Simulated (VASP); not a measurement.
# Ga2Cu (P4/mmm) in VASP: a series of runs

Runs on Ga2Cu. Level: PBEsol. Tasks: electric field gradients.

Program: VASP 6.6.1. These are calculated values, not measurements. Logs are shortened: lines on timing, memory, paths and dates and some standing lists are left out, and cuts for length are marked.

### 1 The cell of the first run

It takes space group P4/mmm (No. 123, tetragonal). The conventional cell has a = 2.772 Å, b = 2.772 Å, c = 5.720 Å, α = 90.00°, β = 90.00°, γ = 90.00°. Ga (site symmetry 4mm) has 5 Ga at 2.35 to 2.77 Å and 4 Cu at 2.59 Å within 3.1 Å. Cu (site symmetry 4/mmm) has 8 Ga at 2.59 Å and 4 Cu at 2.77 Å within 3.4 Å.

### 2 Electric field gradients, PBEsol (14.65 Å³/atom)

Input file INCAR:

```
  PREC = Accurate
  ENCUT = 520
  EDIFF = 1E-8
  ISMEAR = -1
  SIGMA = 0.08
  LREAL = F
  LASPH = T
  NELM = 100
  ALGO = Normal
  ISIF = 2
  LWAVE = F
  LCHARG = F
  GGA = PS
  LEFG = T
  NBANDS = 26
```

Input file KPOINTS:

```
Automatic mesh
0
Gamma
  14 14 7
```

Input file POSCAR:

```
Ga2Cu
1.0
    2.7722286877      0.0000000000      0.0000000000
    0.0000000000      2.7722286877      0.0000000000
    0.0000000000      0.0000000000      5.7198032888
Ga Cu
2 1
Direct
    0.5000000000      0.5000000000      0.2950000000
    0.5000000000      0.5000000000      0.7050000000
    0.0000000000      0.0000000000      0.0000000000
```

Potentials or basis: VASP PAW PBE potentials, release 64 (Ga_d, Cu).

Launch:

```sh
> cat potpaw_PBE.64/Ga_d/POTCAR potpaw_PBE.64/Cu/POTCAR > POTCAR
> mpirun -np 1 vasp_std > vasp.out
```

OUTCAR:

```text
PREC = Accurate
   ENCUT = 520
   EDIFF = 1E-8
   ISMEAR = -1
   LREAL = F
   LASPH = T
   NELM = 100
   ISIF = 2
   GGA = PS

 ion  position               nearest neighbor table
   1  0.500  0.500  0.295-   2 2.35   3 2.59   3 2.59   3 2.59   3 2.59
   2  0.500  0.500  0.705-   1 2.35   3 2.59   3 2.59   3 2.59   3 2.59
   3  0.000  0.000  0.000-   1 2.59   2 2.59   1 2.59   2 2.59   1 2.59   2 2.59   1 2.59   2 2.59

  LATTYP: Found a simple tetragonal cell.
 ALAT       =     2.7722286877
 C/A-ratio  =     2.0632508834

  Lattice vectors:

 A1 = (   2.7722286877,   0.0000000000,   0.0000000000)
 A2 = (   0.0000000000,   2.7722286877,   0.0000000000)
 A3 = (   0.0000000000,   0.0000000000,   5.7198032888)

Analysis of symmetry for initial positions (statically):
=====================================================================
 Subroutine PRICEL returns:
 Original cell was already a primitive cell.

 Routine SETGRP: Setting up the symmetry group for a
 simple tetragonal supercell.

 Subroutine GETGRP returns: Found 16 space group operations
 (whereof 16 operations were pure point group operations)
 out of a pool of 16 trial point group operations.

The static configuration has the point symmetry D_4h.

Analysis of symmetry for dynamics (positions and initial velocities):
=====================================================================
 Subroutine PRICEL returns:
 Original cell was already a primitive cell.

 Routine SETGRP: Setting up the symmetry group for a
 simple tetragonal supercell.

 Subroutine GETGRP returns: Found 16 space group operations
 (whereof 16 operations were pure point group operations)
 out of a pool of 16 trial point group operations.

The dynamic configuration has the point symmetry D_4h.

 Subroutine INISYM returns: Found 16 space group operations
 (whereof 16 operations are pure point group operations),
 and found     1 'primitive' translations

----------------------------------------------------------------------------------------

                                     Primitive cell

  volume of cell :      43.9581

  direct lattice vectors                    reciprocal lattice vectors
     2.772228688  0.000000000  0.000000000     0.360720602  0.000000000  0.000000000
     0.000000000  2.772228688  0.000000000     0.000000000  0.360720602  0.000000000
     0.000000000  0.000000000  5.719803289     0.000000000  0.000000000  0.174831187

  length of vectors
     2.772228688  2.772228688  5.719803289     0.360720602  0.360720602  0.174831187

  position of ions in fractional coordinates (direct lattice)
     0.500000000  0.500000000  0.295000000
     0.500000000  0.500000000  0.705000000
     0.000000000  0.000000000  0.000000000

  ion indices of the primitive-cell ions
   primitive index   ion index
                 1           1
                 2           2
                 3           3

----------------------------------------------------------------------------------------

 KPOINTS: Automatic mesh

Automatic generation of k-mesh.
 Grid dimensions read from file:
 generate k-points for:   14   14    7

 Generating k-lattice:

  Cartesian coordinates                     Fractional coordinates (reciprocal lattice)
     0.025765757  0.000000000  0.000000000     0.071428571  0.000000000  0.000000000
     0.000000000  0.025765757  0.000000000     0.000000000  0.071428571  0.000000000
     0.000000000  0.000000000  0.024975884     0.000000000  0.000000000  0.142857143

  Length of vectors
     0.025765757  0.025765757  0.024975884

  Shift w.r.t. Gamma in fractional coordinates (k-lattice)
     0.000000000  0.000000000  0.000000000

 Subroutine IBZKPT returns following result:
 ===========================================

 Found    144 irreducible k-points:

 Following reciprocal coordinates:
            Coordinates               Weight
  0.000000  0.000000  0.000000      1.000000
  0.071429  0.000000  0.000000      4.000000
  0.142857  0.000000  0.000000      4.000000
  0.214286  0.000000  0.000000      4.000000
  0.285714  0.000000  0.000000      4.000000
  0.357143  0.000000  0.000000      4.000000
[... 16 lines left out ...]
  0.285714  0.214286  0.000000      8.000000
  0.357143  0.214286  0.000000      8.000000
 [... further k-points ...]
   k-points           NKPTS =    144   k-points in BZ     NKDIM =    144   number of bands    NBANDS=     26
   number of dos      NEDOS =    301   number of ions     NIONS =      3
   total plane-waves  NPLWV =  27648
   dimension x,y,z NGX =    24 NGY =   24 NGZ =   48
   dimension x,y,z NGXF=    48 NGYF=   48 NGZF=   96
   ions per type =               2   1
   NGX,Y,Z   is equivalent  to a cutoff of  14.39, 14.39, 13.95 a.u.
   NGXF,Y,Z  is equivalent  to a cutoff of  28.78, 28.78, 27.90 a.u.
 SYSTEM =  unknown system
   PREC   = accura    normal or accurate (medium, high low for compatibility)
   ISTART =      0    job   : 0-new  1-cont  2-samecut
   ICHARG =      2    charge: 1-file 2-atom 10-const
   ISPIN  =      1    spin polarized calculation?
   LNONCOLLINEAR =      F non collinear calculations
   LSORBIT =      F    spin-orbit coupling
   LASPH  =      T    aspherical Exc in radial PAW
   ENCUT  =  520.0 eV  38.22 Ry    6.18 a.u.   5.15  5.15 10.64*2*pi/ulx,y,z
   NELM   =    100;   NELMIN=  2; NELMDL= -5     # of ELM steps
   EDIFF  = 0.1E-07   stopping-criterion for ELM
   LREAL  =      F    real-space projection
   EDIFFG = 0.1E-06   stopping-criterion for IOM
   NSW    =      0    number of steps for IOM
   IBRION =     -1    ionic relax: 0-MD 1-quasi-New 2-CG
   NFREE  =      0    steps in history (QN), initial steepest desc. (CG)
   ISIF   =      2    stress and relaxation
   ISYM   =      2    0-nonsym 1-usesym 2-fastsym
   POTIM  = 0.5000    time-step for ionic-motion
   TEBEG  =    0.0;   TEEND  =   0.0 temperature during run
   PSTRESS=    0.0 pullay stress
   NELECT =      37.0000    total number of electrons
   NUPDOWN=      -1.0000    fix difference up-down
   EMIN   =  10.00;   EMAX   =-10.00  energy-range for DOS
   EFERMI =   0.00;   METHOD = LEGACY
   ISMEAR =    -1;   SIGMA  =   0.08  broadening in eV -4-tet -1-fermi 0-gaus
   EFERMI_NEDOS =   21; number of points for ismear=-14 and -15
   IALGO  =     38    algorithm
   IMIX   =      4    mixing-type and parameters
     AMIX     =   0.40;   BMIX     =  1.00
     AMIX_MAG =   1.60;   BMIX_MAG =  1.00
  volume/ion in A,a.u.               =      14.65        98.88
  Fermi-wavevector in a.u.,A,eV,Ry     =   1.545714  2.920975 32.507452  2.389230
  Thomas-Fermi vector in A             =   2.651053
   LORBIT       =      0    0 simple, 1 ext, 2 COOP (PROOUT), +10 PAW based schemes
   GGA     = PS    functional components
   LHFCALC =     F    Hartree Fock is set to
   AEXX    =    0.0000 exact exchange contribution
   IVDW    =     0    specifies the selected vdW correction
   LEPSILON=     F    determine dielectric tensor
   LRPA    =     F    only Hartree local field effects (RPA)
 non-spin polarized calculation
  energy-cutoff  :      520.00
  volume of cell :       43.96
 maximum number of plane-waves:      1202
 NGX is ok and might be reduce to    24
   NGX = 11   NGY = 11   NGZ = 21

 number of electron      36.9999992 magnetization

 Free energy of the ion-electron system (eV)
  ---------------------------------------------------
  ext. energy  EPLUGINS =         0.00000000
  ---------------------------------------------------
  free energy    TOTEN  =       -11.25579668 eV

  energy without entropy =      -11.23909375  energy(sigma->0) =      -11.24744521

 E-fermi :   7.1641     XC(G=0): -12.1753

 val. band max:        7.1609345034   @ k =   0.5000   0.2857   0.0000
 cond. band min:       7.1707299707   @ k =   0.2857   0.1429   0.1429
 fundamental gap:      0.0097954673
 Fermi energy:         7.1641262988

 k-point     1 :       0.0000    0.0000    0.0000
  band No.  band energies     occupation
      1      -8.2415      2.00000
      2      -8.1426      2.00000
      3      -8.0740      2.00000
      4      -7.8523      2.00000
      5      -7.8523      2.00000
      6      -7.7369      2.00000
[... 18 lines left out ...]
     25      18.2745      0.00000
     26      19.4642      0.00000
[... 644 lines left out ...]
      4      -7.8827      2.00000
      5      -7.8333      2.00000
      6      -7.8135      2.00000
[... 18 lines left out ...]
     25      17.2650      0.00000
     26      17.5131      0.00000

 [... further k-points ...]
[... 5 lines left out ...]
  --------------------------------------------------------------------------------------
  -------------------------------------------------------------------------------------
  Total        0.1813952      0.1813952      1.6275591      0.0000000      0.0000000      0.0000000
  in kB        6.6114557      6.6114557     59.3209581      0.0000000      0.0000000      0.0000000
  external PRESSURE =      24.1812899 kB  Pullay stress =       0.0000000 kB

 VOLUME and BASIS-vectors are now :
 -----------------------------------------------------------------------------
  energy-cutoff  :      520.00
  volume of cell :       43.96
      direct lattice vectors                 reciprocal lattice vectors
     2.772228688  0.000000000  0.000000000     0.360720602  0.000000000  0.000000000
     0.000000000  2.772228688  0.000000000     0.000000000  0.360720602  0.000000000
     0.000000000  0.000000000  5.719803289     0.000000000  0.000000000  0.174831187

 POSITION                                       TOTAL-FORCE (eV/Angst)
 -----------------------------------------------------------------------------------
      1.38611      1.38611      1.68734         0.000000     -0.000000     -1.083185
      1.38611      1.38611      4.03246         0.000000      0.000000      1.083185
      0.00000      0.00000      0.00000         0.000000     -0.000000      0.000000
 -----------------------------------------------------------------------------------
    total drift:                                0.000000     -0.000000      0.000000

  FREE ENERGIE OF THE ION-ELECTRON SYSTEM (eV)
  ---------------------------------------------------
  free  energy   TOTEN  =       -11.2557966784 eV

  energy  without entropy=      -11.2390937489  energy(sigma->0) =      -11.24744521

 Electric field gradients (V/A^2)
---------------------------------------------------------------------
 ion       V_xx      V_yy      V_zz      V_xy      V_xz      V_yz
---------------------------------------------------------------------
   1      30.092    30.092   -60.183     0.000    -0.000    -0.000
   2      30.092    30.092   -60.183    -0.000     0.000     0.000
   3      -1.691    -1.691     3.383    -0.000    -0.000     0.000
---------------------------------------------------------------------

 Electric field gradients after diagonalization (V/A^2)
 (convention: |V_zz| > |V_xx| > |V_yy|)
----------------------------------------------------------------------
 ion       V_xx      V_yy      V_zz     asymmetry (V_yy - V_xx)/ V_zz
----------------------------------------------------------------------
   1      30.092    30.092   -60.183       0.000
   2      30.092    30.092   -60.183       0.000
   3      -1.691    -1.691     3.383       0.000
----------------------------------------------------------------------

           NMR quadrupolar parameters

 Cq : quadrupolar parameter    Cq=e*Q*V_zz/h
 eta: asymmetry parameters     (V_yy - V_xx)/ V_zz
 Q  : nuclear electric quadrupole moment in mb (millibarn)
----------------------------------------------------------------------
 ion       Cq(MHz)       eta       Q (mb)
----------------------------------------------------------------------
   1      -0.146       0.000       1.000
   2      -0.146       0.000       1.000
   3       0.008       0.000       1.000
----------------------------------------------------------------------
```

Wall time 4.1 min (1 thread of Intel Xeon 8259CL, shared host); peak memory 0.28 GiB.

Results:

```
Free energy                             : -11.2558 eV
Pressure                                : 2.4 GPa
Largest force                           : 1.083 eV/Å
Band gap on the k mesh                  : zero (an odd number of electrons rules out a gap without spin polarisation)
Largest electric field gradient by atom : Ga -60.2; Cu +3.4 V/Å²
```

Forces in eV/Å, atoms in the order of the input:
```
Ga   0.000  0.000 -1.083
Ga   0.000  0.000  1.083
Cu   0.000  0.000  0.000
```

Stress tensor (GPa, compression positive):
```
0.66 0.00 0.00
0.00 0.66 0.00
0.00 0.00 5.93
```

Electric field gradients, principal values (V/Å²):
```tsv
atom	least	middle	greatest (by size)
1 Ga	30.092	30.092	-60.183
2 Ga	30.092	30.092	-60.183
3 Cu	-1.691	-1.691	3.383
```

Caveat: the stress differs along the axes, from 1 to 6 GPa; without QUAD_EFG the Cq values of the log hold for a quadrupole moment of 1 mb, not for the nuclei; the PAW data sets were made with another functional, which shifts forces and pressure a little.

### 3 Electric field gradients, PBEsol (15.28 Å³/atom)

This run uses another cell than the first one, of 15.28 Å³/atom.

Input file INCAR:

```
SYSTEM = Ga2Cu
PREC = Accurate ; ENCUT = 520
EDIFF = 1E-8 ; ISMEAR = -1
SIGMA = 0.08 ; LREAL = .False.
LASPH = .True. ; NELM = 100
ALGO = Normal ; ISIF = 2
LWAVE = .False. ; LCHARG = .False.
GGA = PS ; LEFG = .True.
NBANDS = 26
```

Input file KPOINTS:

```
Automatic mesh
0
Gamma
  14 14 7
  0 0 0
```

Input file POSCAR:

```
Ga2Cu
1.0
    2.8110061391      0.0000000000      0.0000000000
    0.0000000000      2.8110061391      0.0000000000
    0.0000000000      0.0000000000      5.7998108998
Ga Cu
2 1
Direct
    0.5000000000      0.5000000000      0.2950000000
    0.5000000000      0.5000000000      0.7050000000
    0.0000000000      0.0000000000      0.0000000000
```

Potentials or basis: VASP PAW PBE potentials, release 64 (Ga_d, Cu).

Launch:

```sh
> cat potpaw_PBE.64/Ga_d/POTCAR potpaw_PBE.64/Cu/POTCAR > POTCAR
> mpirun -np 1 vasp_std > vasp.out
```

OUTCAR:

```text
SYSTEM = Ga2Cu
   PREC = Accurate
   ENCUT = 520
   EDIFF = 1E-8
   ISMEAR = -1
   LREAL = .False.
   LASPH = .True.
   NELM = 100
   ISIF = 2
   GGA = PS

 ion  position               nearest neighbor table
   1  0.500  0.500  0.295-   2 2.38   3 2.62   3 2.62   3 2.62   3 2.62
   2  0.500  0.500  0.705-   1 2.38   3 2.62   3 2.62   3 2.62   3 2.62
   3  0.000  0.000  0.000-   1 2.62   2 2.62   1 2.62   2 2.62   1 2.62   2 2.62   1 2.62   2 2.62

  LATTYP: Found a simple tetragonal cell.
 ALAT       =     2.8110061391
 C/A-ratio  =     2.0632508834

  Lattice vectors:

[... 916 lines left out ...]
  energy  without entropy=      -11.2417821235  energy(sigma->0) =      -11.25068543

 Electric field gradients (V/A^2)
---------------------------------------------------------------------
 ion       V_xx      V_yy      V_zz      V_xy      V_xz      V_yz
---------------------------------------------------------------------
   1      28.803    28.803   -57.606     0.000     0.000     0.000
   2      28.803    28.803   -57.606    -0.000     0.000     0.000
   3      -1.517    -1.517     3.035    -0.000    -0.000    -0.000
---------------------------------------------------------------------

 Electric field gradients after diagonalization (V/A^2)
 (convention: |V_zz| > |V_xx| > |V_yy|)
----------------------------------------------------------------------
 ion       V_xx      V_yy      V_zz     asymmetry (V_yy - V_xx)/ V_zz
----------------------------------------------------------------------
   1      28.803    28.803   -57.606       0.000
   2      28.803    28.803   -57.606       0.000
   3      -1.517    -1.517     3.035       0.000
----------------------------------------------------------------------

           NMR quadrupolar parameters

 Cq : quadrupolar parameter    Cq=e*Q*V_zz/h
 eta: asymmetry parameters     (V_yy - V_xx)/ V_zz
 Q  : nuclear electric quadrupole moment in mb (millibarn)
----------------------------------------------------------------------
 ion       Cq(MHz)       eta       Q (mb)
----------------------------------------------------------------------
   1      -0.139       0.000       1.000
   2      -0.139       0.000       1.000
   3       0.007       0.000       1.000
----------------------------------------------------------------------
```

OSZICAR:

```text
N       E                     dE             d eps       ncg     rms          rms(c)
DAV:   1     0.232873196269E+03    0.23287E+03   -0.17713E+04  8016   0.269E+03
DAV:   2     0.102820126944E+02   -0.22259E+03   -0.21457E+03  7594   0.445E+02
DAV:   3    -0.127870174320E+02   -0.23069E+02   -0.22708E+02  8550   0.135E+02
DAV:   4    -0.132425723496E+02   -0.45555E+00   -0.45420E+00  9220   0.206E+01
DAV:   5    -0.132551461139E+02   -0.12574E-01   -0.12571E-01  9832   0.351E+00    0.129E+01
DAV:   6    -0.150833305681E+02   -0.18282E+01   -0.37509E+01  9554   0.118E+02    0.111E+01
DAV:   7    -0.113962725220E+02    0.36871E+01   -0.94942E+00 10322   0.640E+01    0.259E+00
DAV:   8    -0.113494492564E+02    0.46823E-01   -0.21497E+00 10934   0.261E+01    0.255E+00
DAV:   9    -0.112584404558E+02    0.91009E-01   -0.49211E-01 10074   0.125E+01    0.165E-01
DAV:  10    -0.112596489353E+02   -0.12085E-02   -0.21250E-02 10112   0.164E+00    0.739E-02
DAV:  11    -0.112595878851E+02    0.61050E-04   -0.60917E-04 11324   0.343E-01    0.207E-02
DAV:  12    -0.112595885506E+02   -0.66550E-06   -0.38607E-05 10986   0.757E-02    0.400E-03
DAV:  13    -0.112595889189E+02   -0.36824E-06   -0.26728E-06  8730   0.153E-02    0.166E-03
DAV:  14    -0.112595888031E+02    0.11574E-06   -0.33046E-07 10688   0.868E-03    0.123E-03
DAV:  15    -0.112595887676E+02    0.35576E-07   -0.11837E-07  8798   0.639E-03    0.227E-04
DAV:  16    -0.112595887449E+02    0.22701E-07   -0.10454E-08  5134   0.807E-04    0.231E-04
DAV:  17    -0.112595887390E+02    0.58590E-08   -0.57936E-09  4288   0.160E-03
   1 F= -.11259589E+02 E0= -.11250685E+02  d E =-.178066E-01
```

stdout:

```text
POSCAR found type information on POSCAR GaCu
 POSCAR found :  2 types and       3 ions
 scaLAPACK will be used
 -----------------------------------------------------------------------------
|                                                                             |
|                                                                             |
|     You enforced a specific xc type in the INCAR file but a different       |
|     I HOPE YOU KNOW WHAT YOU ARE DOING!                                     |
|                                                                             |
 -----------------------------------------------------------------------------

 LDA part: xc-table for (Slater+PW92), standard interpolation
 POSCAR, INCAR and KPOINTS ok, starting setup
 FFT: planning ... GRIDC
 FFT: planning ... GRID_SOFT
 FFT: planning ... GRID
 WAVECAR not read
 entering main loop
ion   1

ion   2

ion   3
```

Run time: 3 min. Hardware: 1 thread of Intel Xeon 8259CL, shared host; peak memory 0.29 GiB.

Results:

| Item | Value |
| --- | --- |
| Free energy | -11.2596 eV |
| Pressure | -1.7 GPa |
| Largest force | 1.041 eV/Å |
| Band gap on the k mesh | zero (an odd number of electrons rules out a gap without spin polarisation) |
| Largest electric field gradient by atom | Ga -57.6; Cu +3.0 V/Å² |

Forces in eV/Å, atoms in the order of the input:
```
Ga   0.000  0.000 -1.041
Ga   0.000  0.000  1.041
Cu   0.000  0.000  0.000
```

Electric field gradients, principal values (V/Å²):
| atom | least | middle | greatest (by size) |
| --- | --- | --- | --- |
| 1 Ga | 28.803 | 28.803 | -57.606 |
| 2 Ga | 28.803 | 28.803 | -57.606 |
| 3 Cu | -1.517 | -1.517 | 3.035 |

Caveat: without QUAD_EFG the Cq values of the log hold for a quadrupole moment of 1 mb, not for the nuclei; the PAW data sets were made with another functional, which shifts forces and pressure a little.

(Continued in part 2 of 2.)
